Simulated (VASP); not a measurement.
# Pt3Rh (I4/mmm) in VASP: notebook

Runs on Pt3Rh. Level: PBEsol. Tasks: single point.

All numbers are computed with VASP 6.6.1; they aren't measurements. Logs are shortened: lines on timing, memory, paths and dates and some standing lists are left out, and cuts for length are marked.

### Step 1. The undisturbed crystal

Symmetry: I4/mmm, No. 139, tetragonal system. Conventional cell: a = 3.912 Å, b = 3.912 Å, c = 7.857 Å, α = 90.00°, β = 90.00°, γ = 90.00°. Pt (site symmetry 4/mmm) is surrounded by 4 Rh at 2.77 Å and 8 Pt at 2.77 Å. Pt (site symmetry -4m2) has 8 Pt at 2.77 Å and 4 Rh at 2.77 Å as nearest neighbours. Rh (site symmetry 4/mmm) has 12 Pt at 2.77 Å as nearest neighbours.

The cell comes from a database or a generator and needn't be the stable form of this composition.

### Step 2. Single point, PBEsol (volume scaled by 0.94)

Input file INCAR:

```
PREC     = Accurate       # precision mode
ENCUT    = 520            # plane-wave cutoff, eV
EDIFF    = 1E-7           # SCF threshold, eV
ISMEAR   = -1             # smearing method
SIGMA    = 0.05           # smearing width, eV
LREAL    = False          # projectors in reciprocal space
LASPH    = True           # aspherical terms in the spheres
NELM     = 80             # most SCF steps
ALGO     = Fast           # electronic algorithm
ISIF     = 2              # what is computed and relaxed
LWAVE    = False          # write WAVECAR
LCHARG   = True           # write CHGCAR
GGA      = PS             # functional
LELF     = True           # ELF
LVHAR    = True         
NBANDS   = 30             # bands
```

Input file KPOINTS:

```
Automatic mesh
0
Gamma
  10 10 10
```

Input file POSCAR:

```
Pt3Rh
1.0
   -1.9160655405      1.9160655405      3.8482704773
    1.9160655405     -1.9160655405      3.8482704773
    1.9160655405      1.9160655405     -3.8482704773
Pt Rh
3 1
Direct
    0.5000000000      0.5000000000      0.0000000000
    0.2500000000      0.7500000000      0.5000000000
    0.7500000000      0.2500000000      0.5000000000
    0.0000000000      0.0000000000      0.0000000000
```

Potentials or basis: VASP PAW PBE potentials, release 64 (Pt, Rh_pv).

The run is started by

```console
> cat potpaw_PBE.64/Pt/POTCAR potpaw_PBE.64/Rh_pv/POTCAR > POTCAR
> mpirun -np 1 vasp_std > vasp.out
```

OUTCAR:

```text
PREC = Accurate
   ENCUT = 520
   EDIFF = 1E-7
   ISMEAR = -1
   LREAL = False
   LASPH = True
   NELM = 80
   ISIF = 2
   GGA = PS

 ion  position               nearest neighbor table
   1  0.500  0.500  0.000-   4 2.71   4 2.71   4 2.71   4 2.71   3 2.72   2 2.72   3 2.72   3 2.72
                             2 2.72   2 2.72   3 2.72   2 2.72
   2  0.250  0.750  0.500-   3 2.71   3 2.71   3 2.71   3 2.71   4 2.72   1 2.72   4 2.72   1 2.72
                             4 2.72   4 2.72   1 2.72   1 2.72
   3  0.750  0.250  0.500-   2 2.71   2 2.71   2 2.71   2 2.71   4 2.72   1 2.72   4 2.72   4 2.72
                             1 2.72   1 2.72   4 2.72   1 2.72
   4  0.000  0.000  0.000-   1 2.71   1 2.71   1 2.71   1 2.71   3 2.72   2 2.72   3 2.72   2 2.72
                             3 2.72   3 2.72   2 2.72   2 2.72

  LATTYP: Found a body centered tetragonal cell.
 ALAT       =     3.8321310810
 C/A-ratio  =     2.0084231964

  Lattice vectors:

 A1 = (  -1.9160655405,   1.9160655405,   3.8482704773)
 A2 = (   1.9160655405,  -1.9160655405,   3.8482704773)
 A3 = (   1.9160655405,   1.9160655405,  -3.8482704773)

Analysis of symmetry for initial positions (statically):
=====================================================================
 Subroutine PRICEL returns:
 Original cell was already a primitive cell.

 Routine SETGRP: Setting up the symmetry group for a
 body centered tetragonal supercell.

 Subroutine GETGRP returns: Found 16 space group operations
 (whereof 16 operations were pure point group operations)
 out of a pool of 16 trial point group operations.

The static configuration has the point symmetry D_4h.

Analysis of symmetry for dynamics (positions and initial velocities):
=====================================================================
 Subroutine PRICEL returns:
 Original cell was already a primitive cell.

 Routine SETGRP: Setting up the symmetry group for a
 body centered tetragonal supercell.

 Subroutine GETGRP returns: Found 16 space group operations
 (whereof 16 operations were pure point group operations)
 out of a pool of 16 trial point group operations.

The dynamic configuration has the point symmetry D_4h.

 Subroutine INISYM returns: Found 16 space group operations
 (whereof 16 operations are pure point group operations),
 and found     1 'primitive' translations

----------------------------------------------------------------------------------------

                                     Primitive cell

  volume of cell :      56.5127

  direct lattice vectors                    reciprocal lattice vectors
    -1.916065540  1.916065540  3.848270477     0.000000000  0.260951408  0.129928497
     1.916065540 -1.916065540  3.848270477     0.260951408  0.000000000  0.129928497
     1.916065540  1.916065540 -3.848270477     0.260951408  0.260951408  0.000000000

  length of vectors
     4.706569874  4.706569874  4.706569874     0.291508236  0.291508236  0.369041020

  position of ions in fractional coordinates (direct lattice)
     0.500000000  0.500000000  0.000000000
     0.250000000  0.750000000  0.500000000
     0.750000000  0.250000000  0.500000000
     0.000000000  0.000000000  0.000000000

  ion indices of the primitive-cell ions
   primitive index   ion index
                 1           1
                 2           2
                 3           3
                 4           4

----------------------------------------------------------------------------------------

 KPOINTS: Automatic mesh

Automatic generation of k-mesh.
 Grid dimensions read from file:
 generate k-points for:   10   10   10

 Generating k-lattice:

  Cartesian coordinates                     Fractional coordinates (reciprocal lattice)
     0.000000000  0.026095141  0.012992850     0.100000000  0.000000000 -0.000000000
     0.026095141  0.000000000  0.012992850     0.000000000  0.100000000 -0.000000000
     0.026095141  0.026095141  0.000000000     0.000000000  0.000000000  0.100000000

  Length of vectors
     0.029150824  0.029150824  0.036904102

  Shift w.r.t. Gamma in fractional coordinates (k-lattice)
     0.000000000  0.000000000  0.000000000

 Subroutine IBZKPT returns following result:
 ===========================================

 Found    102 irreducible k-points:

 Following reciprocal coordinates:
            Coordinates               Weight
  0.000000  0.000000  0.000000      1.000000
  0.100000 -0.000000  0.000000      8.000000
  0.200000 -0.000000  0.000000      8.000000
  0.300000 -0.000000  0.000000      8.000000
  0.400000  0.000000  0.000000      8.000000
  0.500000  0.000000  0.000000      4.000000
[... 16 lines left out ...]
  0.300000  0.300000  0.000000      8.000000
  0.400000  0.300000  0.000000     16.000000
 [... further k-points ...]
   k-points           NKPTS =    102   k-points in BZ     NKDIM =    102   number of bands    NBANDS=     30
   number of dos      NEDOS =    301   number of ions     NIONS =      4
   total plane-waves  NPLWV =  46656
   dimension x,y,z NGX =    36 NGY =   36 NGZ =   36
   dimension x,y,z NGXF=    72 NGYF=   72 NGZF=   72
   ions per type =               3   1
   NGX,Y,Z   is equivalent  to a cutoff of  12.72, 12.72, 12.72 a.u.
   NGXF,Y,Z  is equivalent  to a cutoff of  25.43, 25.43, 25.43 a.u.
 SYSTEM =  unknown system
   PREC   = accura    normal or accurate (medium, high low for compatibility)
   ISTART =      0    job   : 0-new  1-cont  2-samecut
   ICHARG =      2    charge: 1-file 2-atom 10-const
   ISPIN  =      1    spin polarized calculation?
   LNONCOLLINEAR =      F non collinear calculations
   LSORBIT =      F    spin-orbit coupling
   LASPH  =      T    aspherical Exc in radial PAW
   ENCUT  =  520.0 eV  38.22 Ry    6.18 a.u.   8.75  8.75  8.75*2*pi/ulx,y,z
   NELM   =     80;   NELMIN=  2; NELMDL= -5     # of ELM steps
   EDIFF  = 0.1E-06   stopping-criterion for ELM
   LREAL  =      F    real-space projection
   EDIFFG = 0.1E-05   stopping-criterion for IOM
   NSW    =      0    number of steps for IOM
   IBRION =     -1    ionic relax: 0-MD 1-quasi-New 2-CG
   NFREE  =      0    steps in history (QN), initial steepest desc. (CG)
   ISIF   =      2    stress and relaxation
   ISYM   =      2    0-nonsym 1-usesym 2-fastsym
   POTIM  = 0.5000    time-step for ionic-motion
   TEBEG  =    0.0;   TEEND  =   0.0 temperature during run
   PSTRESS=    0.0 pullay stress
   NELECT =      45.0000    total number of electrons
   NUPDOWN=      -1.0000    fix difference up-down
   EMIN   =  10.00;   EMAX   =-10.00  energy-range for DOS
   EFERMI =   0.00;   METHOD = LEGACY
   ISMEAR =    -1;   SIGMA  =   0.05  broadening in eV -4-tet -1-fermi 0-gaus
   EFERMI_NEDOS =   21; number of points for ismear=-14 and -15
   IALGO  =     68    algorithm
   IMIX   =      4    mixing-type and parameters
     AMIX     =   0.40;   BMIX     =  1.00
     AMIX_MAG =   1.60;   BMIX_MAG =  1.00
  volume/ion in A,a.u.               =      14.13        95.34
  Fermi-wavevector in a.u.,A,eV,Ry     =   1.517389  2.867449 31.326993  2.302469
  Thomas-Fermi vector in A             =   2.626651
   LORBIT       =      0    0 simple, 1 ext, 2 COOP (PROOUT), +10 PAW based schemes
   GGA     = PS    functional components
   LHFCALC =     F    Hartree Fock is set to
   AEXX    =    0.0000 exact exchange contribution
   IVDW    =     0    specifies the selected vdW correction
   LEPSILON=     F    determine dielectric tensor
   LRPA    =     F    only Hartree local field effects (RPA)
 non-spin polarized calculation
 RMM-DIIS sequential band-by-band and
  energy-cutoff  :      520.00
  volume of cell :       56.51
 maximum number of plane-waves:      1542
   NGX = 17   NGY = 17   NGZ = 17

 number of electron      45.0000005 magnetization

 Free energy of the ion-electron system (eV)
  ---------------------------------------------------
  ext. energy  EPLUGINS =         0.00000000
  ---------------------------------------------------
  free energy    TOTEN  =       -29.03804158 eV

  energy without entropy =      -28.97714705  energy(sigma->0) =      -29.00759431

 E-fermi :  12.1415     XC(G=0): -14.0264

 val. band max:       12.1410103932   @ k =  -0.4000   0.5000   0.4000
 cond. band min:      12.1453855172   @ k =   0.4000   0.2000   0.1000
 fundamental gap:      0.0043751240
 Fermi energy:        12.1414646650

 k-point     1 :       0.0000    0.0000    0.0000
  band No.  band energies     occupation
      1     -34.4405      2.00000
      2     -34.4346      2.00000
      3     -34.4346      2.00000
      4       1.7571      2.00000
      5       4.6770      2.00000
      6       5.1019      2.00000
[... 22 lines left out ...]
     29      20.5713      0.00000
     30      21.1755      0.00000

 k-point     2 :       0.1000   -0.0000    0.0000
  band No.  band energies     occupation
      1     -34.4406      2.00000
      2     -34.4353      2.00000
      3     -34.4347      2.00000
      4       1.9317      2.00000
      5       4.7966      2.00000
      6       5.2076      2.00000
[... 22 lines left out ...]
     29      21.2507      0.00000
     30      21.8538      0.00000

 k-point     3 :       0.2000   -0.0000    0.0000
  band No.  band energies     occupation
      1     -34.4409      2.00000
      2     -34.4373      2.00000
      3     -34.4351      2.00000
      4       2.4365      2.00000
      5       5.1409      2.00000
      6       5.5180      2.00000
[... 22 lines left out ...]
     29      21.6540      0.00000
     30      22.2594      0.00000

 k-point     4 :       0.3000   -0.0000    0.0000
  band No.  band energies     occupation
      1     -34.4414      2.00000
      2     -34.4396      2.00000
      3     -34.4355      2.00000
      4       3.2100      2.00000
      5       5.6556      2.00000
      6       5.9206      2.00000
[... 616 lines left out ...]
     29      18.5794      0.00000
     30      20.3481      0.00000

 k-point    23 :       0.3000    0.3000    0.0000
  band No.  band energies     occupation
      1     -34.4417      2.00000
      2     -34.4394      2.00000
      3     -34.4378      2.00000
      4       4.2245      2.00000
      5       5.4094      2.00000
      6       5.6118      2.00000
[... 22 lines left out ...]
     29      20.6325      0.00000
     30      21.5146      0.00000

 k-point    24 :       0.4000    0.3000    0.0000
  band No.  band energies     occupation
      1     -34.4415      2.00000
      2     -34.4399      2.00000
      3     -34.4383      2.00000
      4       4.4907      2.00000
      5       5.1965      2.00000
      6       5.5817      2.00000
[... 22 lines left out ...]
     29      20.7463      0.00000
     30      22.4715      0.00000

 [... further k-points ...]

------------------------ aborting loop because EDIFF is reached ----------------------------------------

  FORCE on cell =-STRESS in cart. coord.  units (eV):
  Direction    XX          YY          ZZ          XY          YZ          ZX
  --------------------------------------------------------------------------------------
  -------------------------------------------------------------------------------------
  Total        4.0081030      4.0081030      3.8507807      0.0000000     -0.0000000      0.0000000
  in kB      113.6326551    113.6326551    109.1724538      0.0000000     -0.0000000      0.0000000
  external PRESSURE =     112.1459213 kB  Pullay stress =       0.0000000 kB

 VOLUME and BASIS-vectors are now :
 -----------------------------------------------------------------------------
  energy-cutoff  :      520.00
  volume of cell :       56.51
      direct lattice vectors                 reciprocal lattice vectors
    -1.916065540  1.916065540  3.848270477     0.000000000  0.260951408  0.129928497
     1.916065540 -1.916065540  3.848270477     0.260951408  0.000000000  0.129928497
     1.916065540  1.916065540 -3.848270477     0.260951408  0.260951408  0.000000000

 POSITION                                       TOTAL-FORCE (eV/Angst)
 -----------------------------------------------------------------------------------
      0.00000      0.00000      3.84827         0.000000      0.000000      0.000000
      1.91607      0.00000      1.92414         0.000000     -0.000000     -0.000000
      0.00000      1.91607      1.92414        -0.000000      0.000000      0.000000
      0.00000      0.00000      0.00000         0.000000      0.000000      0.000000
 -----------------------------------------------------------------------------------
    total drift:                               -0.000000      0.000000      0.000000

  FREE ENERGIE OF THE ION-ELECTRON SYSTEM (eV)
  ---------------------------------------------------
  free  energy   TOTEN  =       -29.0380415777 eV

  energy  without entropy=      -28.9771470459  energy(sigma->0) =      -29.00759431
```

Wall time 3.6 min (1 thread of Intel Xeon Platinum 8488C (Sapphire Rapids), shared host); peak memory 0.31 GiB.

What came out:

```
Free energy            : -29.0380 eV
Pressure               : 11.2 GPa
Band gap on the k mesh : none (metal or under the smearing width)
```

Caveat: the PAW data sets were made with another functional, which shifts forces and pressure a little. The run has no spin-orbit coupling, so splittings on Pt are missing.

### Step 3. Single point, PBEsol (volume scaled by 0.96)

Input file INCAR:

```
PREC = Accurate ; ENCUT = 520
EDIFF = 1E-6 ; ISMEAR = -1
SIGMA = 0.05 ; LREAL = False
LASPH = True ; NELM = 100
ALGO = Fast ; ISIF = 2
LWAVE = False ; LCHARG = False
GGA = PS ; NBANDS = 30
```

Input file KPOINTS:

```
regular mesh
0
Gamma
  10 10 10
```

Input file POSCAR:

```
Pt3Rh
1.0
   -1.9295594044      1.9295594044      3.8753718665
    1.9295594044     -1.9295594044      3.8753718665
    1.9295594044      1.9295594044     -3.8753718665
Pt Rh
3 1
Direct
    0.5000000000      0.5000000000      0.0000000000
    0.2500000000      0.7500000000      0.5000000000
    0.7500000000      0.2500000000      0.5000000000
    0.0000000000      0.0000000000      0.0000000000
```

Potentials or basis: VASP PAW PBE potentials, release 64 (Pt, Rh_pv).

The run is started by

```console
> cat potpaw_PBE.64/Pt/POTCAR potpaw_PBE.64/Rh_pv/POTCAR > POTCAR
> mpirun -np 1 vasp_std > vasp.out
```

Run time: 3 min. Hardware: 1 thread of Intel Xeon Platinum 8488C (Sapphire Rapids), shared host; peak memory 0.31 GiB.

Results (log left out):

- Free energy: -29.0965 eV
- Pressure: 4.2 GPa
- Band gap on the k mesh: none (metal or under the smearing width)

Stress tensor (GPa, compression positive):
```
4.38 0.00 0.00
0.00 4.38 0.00
0.00 0.00 3.98
```

Levels at points of the mesh, in eV from the Fermi level:
```csv
k point,band 20,band 21,band 22,band 23,band 24,band 25,band 26,band 27
"(0.00, 0.00, 0.00)",0.15,0.53,0.61,0.61,0.74,1.91,7.52,8.16
"(0.50, 0.00, 0.00)",-1.84,-1.48,-0.50,-0.24,0.04,0.29,4.38,4.79
"(0.50, 0.50, 0.00)",-0.51,-0.29,0.10,0.14,0.17,0.25,2.04,2.26
"(0.50, 0.50, 0.50)",0.09,0.21,0.52,0.60,0.60,0.74,1.99,1.99
```

Caveat: the PAW data sets were made with another functional, which shifts forces and pressure a little.

### Step 4. Single point, PBEsol (volume scaled by 0.98)

Input file INCAR:

```
PREC     = Accurate       # precision mode
ENCUT    = 520            # plane-wave cutoff, eV
EDIFF    = 1E-6           # SCF threshold, eV
ISMEAR   = -1             # smearing method
SIGMA    = 0.05           # smearing width, eV
LREAL    = F              # projectors in reciprocal space
LASPH    = T              # aspherical terms in the spheres
NELM     = 60             # most SCF steps
ALGO     = Fast           # electronic algorithm
ISIF     = 2              # what is computed and relaxed
LWAVE    = F              # write WAVECAR
LCHARG   = F              # write CHGCAR
GGA      = PS             # functional
NBANDS   = 30             # bands
```

Input file KPOINTS:

```
Automatic mesh
0
Gamma
  10 10 10
```

Input file POSCAR:

```
Pt3Rh
1.0
   -1.9428671312      1.9428671312      3.9020994136
    1.9428671312     -1.9428671312      3.9020994136
    1.9428671312      1.9428671312     -3.9020994136
Pt Rh
3 1
Direct
    0.5000000000      0.5000000000      0.0000000000
    0.2500000000      0.7500000000      0.5000000000
    0.7500000000      0.2500000000      0.5000000000
    0.0000000000      0.0000000000      0.0000000000
```

The run is started by

```console
> cat potpaw_PBE.64/Pt/POTCAR potpaw_PBE.64/Rh_pv/POTCAR > POTCAR
> mpirun -np 1 vasp_std > vasp.out
```

It took 3.2 min on 1 thread of Intel Xeon Platinum 8488C (Sapphire Rapids), shared host; peak memory 0.32 GiB.

The run converged. Its results:

```
Free energy            : -29.1060 eV
Pressure               : -1.9 GPa
Band gap on the k mesh : none (metal or under the smearing width)
```

Stress tensor (GPa, compression positive):
```
-1.75  0.00  0.00
 0.00 -1.75  0.00
 0.00  0.00 -2.12
```

Levels at points of the mesh, in eV from the Fermi level:
```
           k point  band 20  band 21  band 22  band 23  band 24  band 25  band 26  band 27
(0.00, 0.00, 0.00)     0.15     0.50     0.59     0.59     0.72     1.94     7.37     7.98
(0.50, 0.00, 0.00)    -1.78    -1.42    -0.49    -0.23     0.04     0.29     4.29     4.70
(0.50, 0.50, 0.00)    -0.43    -0.22     0.09     0.13     0.16     0.25     1.98     2.20
(0.50, 0.50, 0.50)     0.09     0.20     0.50     0.57     0.57     0.71     2.02     2.02
```

Caveat: the PAW data sets were made with another functional, which shifts forces and pressure a little. Spin-orbit coupling is left out, which matters for the levels of Pt.

### Step 5. Summary

| cell | further INCAR settings | gap on the mesh (eV) | pressure (GPa) |
| --- | --- | --- | --- |
| volume scaled by 0.94 | ALGO = Fast; EDIFF = 1e-07; NBANDS = 30 | none | 11.2 |
| volume scaled by 0.96 | ALGO = Fast; EDIFF = 1e-06; NBANDS = 30 | none | 4.2 |
| volume scaled by 0.98 | ALGO = Fast; EDIFF = 1e-06; NBANDS = 30 | none | -1.9 |

Alike in all rows: task single point; level PBEsol; potentials or basis VASP PAW PBE potentials, release 64 (Pt, Rh_pv); no spin polarisation; k mesh 10 × 10 × 10; cutoff (eV) 520; smearing fermi-dirac 0.05 eV.

Caveats: the PAW data sets were made with another functional, which shifts forces and pressure a little.

Absolute energies hang on the potentials; compare differences alone.
